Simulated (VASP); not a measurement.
A run of VASP 6.6.1 is set up as follows.

The input INCAR:

```
SYSTEM = ZrZn
PREC     = Accurate       ! precision mode
ENCUT    = 520            ! plane-wave cutoff, eV
EDIFF    = 1E-6           ! SCF threshold, eV
ISMEAR   = 0              ! smearing method
SIGMA    = 0.1            ! smearing width, eV
LREAL    = .False.        ! projectors in reciprocal space
LASPH    = .True.         ! aspherical terms in the spheres
NELM     = 100            ! most SCF steps
ALGO     = Normal         ! electronic algorithm
ISIF     = 2              ! what is computed and relaxed
LWAVE    = .False.        ! write WAVECAR
LCHARG   = .False.        ! write CHGCAR
GGA      = PS             ! functional
NBANDS   = 19             ! bands
```

File KPOINTS:

```
Automatic mesh
0
Gamma
  12 12 12
  0 0 0
```

The input POSCAR:

```
ZrZn
1.0
    3.4602660000      0.0000000000      0.0000000000
    0.0000000000      3.4602660000      0.0000000000
    0.0000000000      0.0000000000      3.4602660000
Zr Zn
1 1
Direct
    0.5000000000      0.5000000000      0.5000000000
    0.0000000000      0.0000000000      0.0000000000
```

Potentials or basis: VASP PAW PBE potentials, release 64 (Zr_sv, Zn).

Command:

```bash
$ cat potpaw_PBE.64/Zr_sv/POTCAR potpaw_PBE.64/Zn/POTCAR > POTCAR
$ mpirun -np 1 vasp_std > vasp.out
```

Task: What does it give for the pressure?

Result: -12.7 GPa.

Task: What does it give for the band gap on the k mesh?

Result: None (metal or under the smearing width).

Caveat: the PAW data sets were made with another functional, which shifts forces and pressure a little.

The PBEsol single point behind this (2 atoms in its input) took 22 s of wall time on one MPI rank of Intel Xeon 6975P-C (Granite Rapids). The host was shared, so the time is rough.
